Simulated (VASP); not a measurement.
# ZrPRu (P-62m) in VASP: further runs

The runs below take ZrPRu through single point, relaxation of shape and atoms at fixed volume, with PBEsol.

Program: VASP 6.6.1. These are calculated values, not measurements. Logs are shortened: lines on timing, memory, paths and dates and some standing lists are left out, and cuts for length are marked.

## (1) The cell of the first run

It takes space group P-62m (No. 189, hexagonal). The conventional cell has a = 6.614 Å, b = 6.614 Å, c = 3.897 Å, α = 90.00°, β = 90.00°, γ = 120.00°. Within 3.6 Å of Zr (site symmetry m2m) lie 5 P at 2.74 to 2.79 Å and 6 Ru at 2.99 to 3.08 Å and 4 Zr at 3.45 Å. P (site symmetry -6) has 3 Ru at 2.56 Å and 6 Zr at 2.79 Å within 3.4 Å. Within 3.3 Å of P (site symmetry -62m) lie 6 Ru at 2.52 Å and 3 Zr at 2.74 Å. Within 3.3 Å of Ru (site symmetry m2m) lie 4 P at 2.52 to 2.56 Å and 2 Ru at 2.78 Å and 6 Zr at 2.99 to 3.08 Å.

## (2) Single point, PBEsol (16.41 Å³/atom)

INCAR

```
SYSTEM = ZrPRu
PREC     = Accurate       ! precision mode
ENCUT    = 520            ! plane-wave cutoff, eV
EDIFF    = 1E-7           ! SCF threshold, eV
ISMEAR   = 0              ! smearing method
SIGMA    = 0.1            ! smearing width, eV
LREAL    = .FALSE.        ! projectors in reciprocal space
LASPH    = .TRUE.         ! aspherical terms in the spheres
NELM     = 60             ! most SCF steps
ALGO     = Normal         ! electronic algorithm
ISIF     = 2              ! what is computed and relaxed
LWAVE    = .FALSE.        ! write WAVECAR
LCHARG   = .FALSE.        ! write CHGCAR
GGA      = PS             ! functional
NBANDS   = 56             ! bands
```

KPOINTS

```
regular mesh
0
G
  6 6 10
  0 0 0
```

POSCAR

```
ZrPRu
1.0
    6.6144891382      0.0000000000      0.0000000000
   -3.3072445691      5.7283156268      0.0000000000
    0.0000000000      0.0000000000      3.8969082261
Zr P Ru
3 3 3
Direct
    0.4143041395      0.4143041395      0.0000000000
    0.5856958605      0.0000000000      0.0000000000
    0.0000000000      0.5856958605      0.0000000000
    0.6666666667      0.3333333333      0.5000000000
    0.3333333333      0.6666666667      0.5000000000
    0.0000000000      0.0000000000      0.0000000000
    0.7572889151      0.7572889151      0.5000000000
    0.2427110849      0.0000000000      0.5000000000
    0.0000000000      0.2427110849      0.5000000000
```

Potentials or basis: VASP PAW PBE potentials, release 64 (Zr_sv, P, Ru_pv).

The run is started by

```bash
$ cat potpaw_PBE.64/Zr_sv/POTCAR potpaw_PBE.64/P/POTCAR potpaw_PBE.64/Ru_pv/POTCAR > POTCAR
$ mpirun -np 1 vasp_std > vasp.out
```

OUTCAR:

```text
SYSTEM = ZrPRu
   PREC = Accurate
   ENCUT = 520
   EDIFF = 1E-7
   ISMEAR = 0
   LREAL = .FALSE.
   LASPH = .TRUE.
   NELM = 60
   ISIF = 2
   GGA = PS

 ion  position               nearest neighbor table
   1  0.414  0.414  0.000-   6 2.74   4 2.79   4 2.79   5 2.79   5 2.79   7 2.99   7 2.99   9 3.08
                             9 3.08   8 3.08   8 3.08   3 3.45   3 3.45   2 3.45   2 3.45
   2  0.586  0.000  0.000-   6 2.74   4 2.79   4 2.79   5 2.79   5 2.79   8 2.99   8 2.99   9 3.08
                             7 3.08   7 3.08   9 3.08   1 3.45   3 3.45   1 3.45   3 3.45
   3  0.000  0.586  0.000-   6 2.74   5 2.79   5 2.79   4 2.79   4 2.79   9 2.99   9 2.99   7 3.08
                             7 3.08   8 3.08   8 3.08   1 3.45   1 3.45   2 3.45   2 3.45
   4  0.667  0.333  0.500-   9 2.56   8 2.56   7 2.56   2 2.79   2 2.79   3 2.79   3 2.79   1 2.79
                             1 2.79
   5  0.333  0.667  0.500-   8 2.56   9 2.56   7 2.56   3 2.79   3 2.79   2 2.79   2 2.79   1 2.79
                             1 2.79
   6  0.000  0.000  0.000-   8 2.52   8 2.52   9 2.52   7 2.52   7 2.52   9 2.52   2 2.74   1 2.74
                             3 2.74
   7  0.757  0.757  0.500-   6 2.52   6 2.52   5 2.56   4 2.56   8 2.78   9 2.78   1 2.99   1 2.99
                             3 3.08   3 3.08   2 3.08   2 3.08
   8  0.243  0.000  0.500-   6 2.52   6 2.52   5 2.56   4 2.56   9 2.78   7 2.78   2 2.99   2 2.99
                             1 3.08   3 3.08   3 3.08   1 3.08
   9  0.000  0.243  0.500-   6 2.52   6 2.52   4 2.56   5 2.56   8 2.78   7 2.78   3 2.99   3 2.99
                             1 3.08   1 3.08   2 3.08   2 3.08

  LATTYP: Found a hexagonal cell.
 ALAT       =     6.6144891382
 C/A-ratio  =     0.5891472712

  Lattice vectors:

 A1 = (   6.6144891382,   0.0000000000,   0.0000000000)
 A2 = (  -3.3072445691,   5.7283156268,   0.0000000000)
 A3 = (   0.0000000000,   0.0000000000,   3.8969082261)

Analysis of symmetry for initial positions (statically):
=====================================================================
 Subroutine PRICEL returns:
 Original cell was already a primitive cell.

 Routine SETGRP: Setting up the symmetry group for a
 hexagonal supercell.

 Subroutine GETGRP returns: Found 12 space group operations
 (whereof 12 operations were pure point group operations)
 out of a pool of 24 trial point group operations.

The static configuration has the point symmetry D_3h.

Analysis of symmetry for dynamics (positions and initial velocities):
=====================================================================
 Subroutine PRICEL returns:
 Original cell was already a primitive cell.

 Routine SETGRP: Setting up the symmetry group for a
 hexagonal supercell.

 Subroutine GETGRP returns: Found 12 space group operations
 (whereof 12 operations were pure point group operations)
 out of a pool of 24 trial point group operations.

The dynamic configuration has the point symmetry D_3h.

 Subroutine INISYM returns: Found 12 space group operations
 (whereof 12 operations are pure point group operations),
 and found     1 'primitive' translations

----------------------------------------------------------------------------------------

                                     Primitive cell

  volume of cell :     147.6534

  direct lattice vectors                    reciprocal lattice vectors
     6.614489138  0.000000000  0.000000000     0.151183255  0.087285693  0.000000000
    -3.307244569  5.728315627  0.000000000     0.000000000  0.174571386  0.000000000
     0.000000000  0.000000000  3.896908226     0.000000000  0.000000000  0.256613690

  length of vectors
     6.614489138  6.614489138  3.896908226     0.174571386  0.174571386  0.256613690

  position of ions in fractional coordinates (direct lattice)
     0.414304139  0.414304139  0.000000000
     0.585695861  0.000000000  0.000000000
     1.000000000  0.585695861  0.000000000
     0.666666667  0.333333333  0.500000000
     0.333333333  0.666666667  0.500000000
     0.000000000  0.000000000  0.000000000
     0.757288915  0.757288915  0.500000000
     0.242711085  0.000000000  0.500000000
     1.000000000  0.242711085  0.500000000

  ion indices of the primitive-cell ions
   primitive index   ion index
                 1           1
                 2           2
                 3           3
                 4           4
                 5           5
                 6           6
                 7           7
                 8           8
                 9           9

----------------------------------------------------------------------------------------

 KPOINTS: regular mesh

Automatic generation of k-mesh.
 Grid dimensions read from file:
 generate k-points for:    6    6   10

 Generating k-lattice:

  Cartesian coordinates                     Fractional coordinates (reciprocal lattice)
     0.025197209  0.014547616  0.000000000     0.166666667 -0.000000000  0.000000000
     0.000000000  0.029095231  0.000000000     0.000000000  0.166666667  0.000000000
     0.000000000  0.000000000  0.025661369     0.000000000  0.000000000  0.100000000

  Length of vectors
     0.029095231  0.029095231  0.025661369

  Shift w.r.t. Gamma in fractional coordinates (k-lattice)
     0.000000000  0.000000000  0.000000000

 Subroutine IBZKPT returns following result:
 ===========================================

 Found     42 irreducible k-points:

 Following reciprocal coordinates:
            Coordinates               Weight
  0.000000  0.000000  0.000000      1.000000
  0.166667  0.000000  0.000000      6.000000
  0.333333 -0.000000  0.000000      6.000000
  0.500000 -0.000000  0.000000      3.000000
  0.166667  0.166667  0.000000      6.000000
  0.333333  0.166667  0.000000     12.000000
[... 16 lines left out ...]
  0.166667  0.000000  0.300000     12.000000
  0.333333 -0.000000  0.300000     12.000000
 [... further k-points ...]
   k-points           NKPTS =     42   k-points in BZ     NKDIM =     42   number of bands    NBANDS=     56
   number of dos      NEDOS =    301   number of ions     NIONS =      9
   total plane-waves  NPLWV =  75000
   dimension x,y,z NGX =    50 NGY =   50 NGZ =   30
   dimension x,y,z NGXF=   100 NGYF=  100 NGZF=   60
   ions per type =               3   3   3
   NGX,Y,Z   is equivalent  to a cutoff of  12.57, 12.57, 12.80 a.u.
   NGXF,Y,Z  is equivalent  to a cutoff of  25.13, 25.13, 25.60 a.u.
 SYSTEM =  ZrPRu
   PREC   = accura    normal or accurate (medium, high low for compatibility)
   ISTART =      0    job   : 0-new  1-cont  2-samecut
   ICHARG =      2    charge: 1-file 2-atom 10-const
   ISPIN  =      1    spin polarized calculation?
   LNONCOLLINEAR =      F non collinear calculations
   LSORBIT =      F    spin-orbit coupling
   LASPH  =      T    aspherical Exc in radial PAW
   ENCUT  =  520.0 eV  38.22 Ry    6.18 a.u.  12.30 12.30  7.25*2*pi/ulx,y,z
   NELM   =     60;   NELMIN=  2; NELMDL= -5     # of ELM steps
   EDIFF  = 0.1E-06   stopping-criterion for ELM
   LREAL  =      F    real-space projection
   EDIFFG = 0.1E-05   stopping-criterion for IOM
   NSW    =      0    number of steps for IOM
   IBRION =     -1    ionic relax: 0-MD 1-quasi-New 2-CG
   NFREE  =      0    steps in history (QN), initial steepest desc. (CG)
   ISIF   =      2    stress and relaxation
   ISYM   =      2    0-nonsym 1-usesym 2-fastsym
   POTIM  = 0.5000    time-step for ionic-motion
   TEBEG  =    0.0;   TEEND  =   0.0 temperature during run
   PSTRESS=    0.0 pullay stress
   NELECT =      93.0000    total number of electrons
   NUPDOWN=      -1.0000    fix difference up-down
   EMIN   =  10.00;   EMAX   =-10.00  energy-range for DOS
   EFERMI =   0.00;   METHOD = LEGACY
   ISMEAR =     0;   SIGMA  =   0.10  broadening in eV -4-tet -1-fermi 0-gaus
   EFERMI_NEDOS =   21; number of points for ismear=-14 and -15
   IALGO  =     38    algorithm
   IMIX   =      4    mixing-type and parameters
     AMIX     =   0.40;   BMIX     =  1.00
     AMIX_MAG =   1.60;   BMIX_MAG =  1.00
  volume/ion in A,a.u.               =      16.41       110.71
  Fermi-wavevector in a.u.,A,eV,Ry     =   1.403313  2.651878 26.793797  1.969288
  Thomas-Fermi vector in A             =   2.525988
   LORBIT       =      0    0 simple, 1 ext, 2 COOP (PROOUT), +10 PAW based schemes
   GGA     = PS    functional components
   LHFCALC =     F    Hartree Fock is set to
   AEXX    =    0.0000 exact exchange contribution
   IVDW    =     0    specifies the selected vdW correction
   LEPSILON=     F    determine dielectric tensor
   LRPA    =     F    only Hartree local field effects (RPA)
 non-spin polarized calculation
 Gauss-broadening in eV      SIGMA  =   0.10
  energy-cutoff  :      520.00
  volume of cell :      147.65
 maximum number of plane-waves:      3999
 NGX is ok and might be reduce to    50
   NGX = 25   NGY = 25   NGZ = 15

 number of electron      93.0000002 magnetization

 Free energy of the ion-electron system (eV)
  ---------------------------------------------------
  ext. energy  EPLUGINS =         0.00000000
  ---------------------------------------------------
  free energy    TOTEN  =       -85.02470593 eV

  energy without entropy =      -84.98467362  energy(sigma->0) =      -85.00468978

 E-fermi :  10.7146     XC(G=0): -12.3215

 val. band max:       10.7057264931   @ k =   0.5000  -0.0000   0.0000
 cond. band min:      10.7168324197   @ k =   0.5000  -0.0000   0.2000
 fundamental gap:      0.0111059266
 Fermi energy:        10.7145736167

 k-point     1 :       0.0000    0.0000    0.0000
  band No.  band energies     occupation
      1     -38.3871      2.00000
      2     -38.3577      2.00000
      3     -38.3577      2.00000
      4     -32.0904      2.00000
      5     -31.8968      2.00000
      6     -31.8968      2.00000
[... 48 lines left out ...]
     55      13.2404      0.00000
     56      13.2405      0.00000

 k-point     2 :       0.1667    0.0000    0.0000
  band No.  band energies     occupation
      1     -38.3854      2.00000
      2     -38.3594      2.00000
      3     -38.3576      2.00000
      4     -32.0901      2.00000
      5     -31.8972      2.00000
      6     -31.8972      2.00000
[... 1291 lines left out ...]
  band No.  band energies     occupation
      1     -38.3784      2.00000
      2     -38.3609      2.00000
      3     -38.3546      2.00000
      4     -32.0887      2.00000
      5     -31.8982      2.00000
      6     -31.8974      2.00000
[... 48 lines left out ...]
     55      13.3040      0.00000
     56      13.5293      0.00000

 [... further k-points ...]
[... 5 lines left out ...]
  --------------------------------------------------------------------------------------
  -------------------------------------------------------------------------------------
  Total      -16.1155877    -16.1155877    -16.1370906      0.0000000     -0.0000000      0.0000000
  in kB     -174.8691929   -174.8691929   -175.1025193      0.0000000     -0.0000000      0.0000000
  external PRESSURE =    -174.9469684 kB  Pullay stress =       0.0000000 kB

 VOLUME and BASIS-vectors are now :
 -----------------------------------------------------------------------------
  energy-cutoff  :      520.00
  volume of cell :      147.65
      direct lattice vectors                 reciprocal lattice vectors
     6.614489138  0.000000000  0.000000000     0.151183255  0.087285693  0.000000000
    -3.307244569  5.728315627  0.000000000     0.000000000  0.174571386  0.000000000
     0.000000000  0.000000000  3.896908226     0.000000000  0.000000000  0.256613690

 POSITION                                       TOTAL-FORCE (eV/Angst)
 -----------------------------------------------------------------------------------
      1.37021      2.37326      0.00000         0.001612      0.002793      0.000000
      3.87408      0.00000      0.00000        -0.003225      0.000000     -0.000000
     -1.93704      3.35505      0.00000         0.001612     -0.002793     -0.000000
      3.30724      1.90944      1.94845         0.000000     -0.000000     -0.000000
     -0.00000      3.81888      1.94845         0.000000     -0.000000     -0.000000
      0.00000      0.00000      0.00000        -0.000000     -0.000000     -0.000000
      2.50454      4.33799      1.94845         0.004742      0.008214      0.000000
      1.60541      0.00000      1.94845        -0.009485     -0.000000     -0.000000
     -0.80270      1.39033      1.94845         0.004742     -0.008214      0.000000
 -----------------------------------------------------------------------------------
    total drift:                                0.000001      0.000002     -0.000000

  FREE ENERGIE OF THE ION-ELECTRON SYSTEM (eV)
  ---------------------------------------------------
  free  energy   TOTEN  =       -85.0247059331 eV

  energy  without entropy=      -84.9846736249  energy(sigma->0) =      -85.00468978
```

Wall time 6.3 min (1 thread of Intel Xeon Platinum 8259CL at 2.50GHz (Skylake/Cascade Lake), shared host); peak memory 0.44 GiB.

Results:

- Free energy: -85.0247 eV
- Pressure: -17.5 GPa
- Largest force: 0.009 eV/Å
- Band gap on the k mesh: zero (an odd number of electrons rules out a gap without spin polarisation)

Forces on the atoms (eV/Å):
```
Zr   0.002  0.003  0.000
Zr  -0.003  0.000  0.000
Zr   0.002 -0.003  0.000
P    0.000  0.000  0.000
P    0.000  0.000  0.000
P    0.000  0.000  0.000
Ru   0.005  0.008  0.000
Ru  -0.009  0.000  0.000
Ru   0.005 -0.008  0.000
```

Levels at points of the mesh, in eV from the Fermi level:
```csv
k point,band 43,band 44,band 45,band 46,band 47,band 48,band 49,band 50,band 51,band 52
"(0.00, 0.00, 0.00)",-1.78,-0.41,-0.12,-0.12,0.00,0.40,0.77,0.77,0.78,1.34
"(0.50, 0.00, 0.00)",-1.22,-1.09,-0.46,-0.46,-0.11,-0.01,0.93,0.98,1.38,1.57
"(0.00, 0.00, 0.50)",-1.25,-1.25,-1.07,-0.67,-0.67,0.53,1.19,1.19,1.24,1.24
"(0.50, 0.00, 0.50)",-1.41,-1.40,-1.24,-0.94,-0.87,0.54,1.02,1.73,1.81,2.00
```

Caveat: the cell stands under tension; the PAW data sets were made with another functional, which shifts forces and pressure a little.

(Part 1 of 2 ends here.)
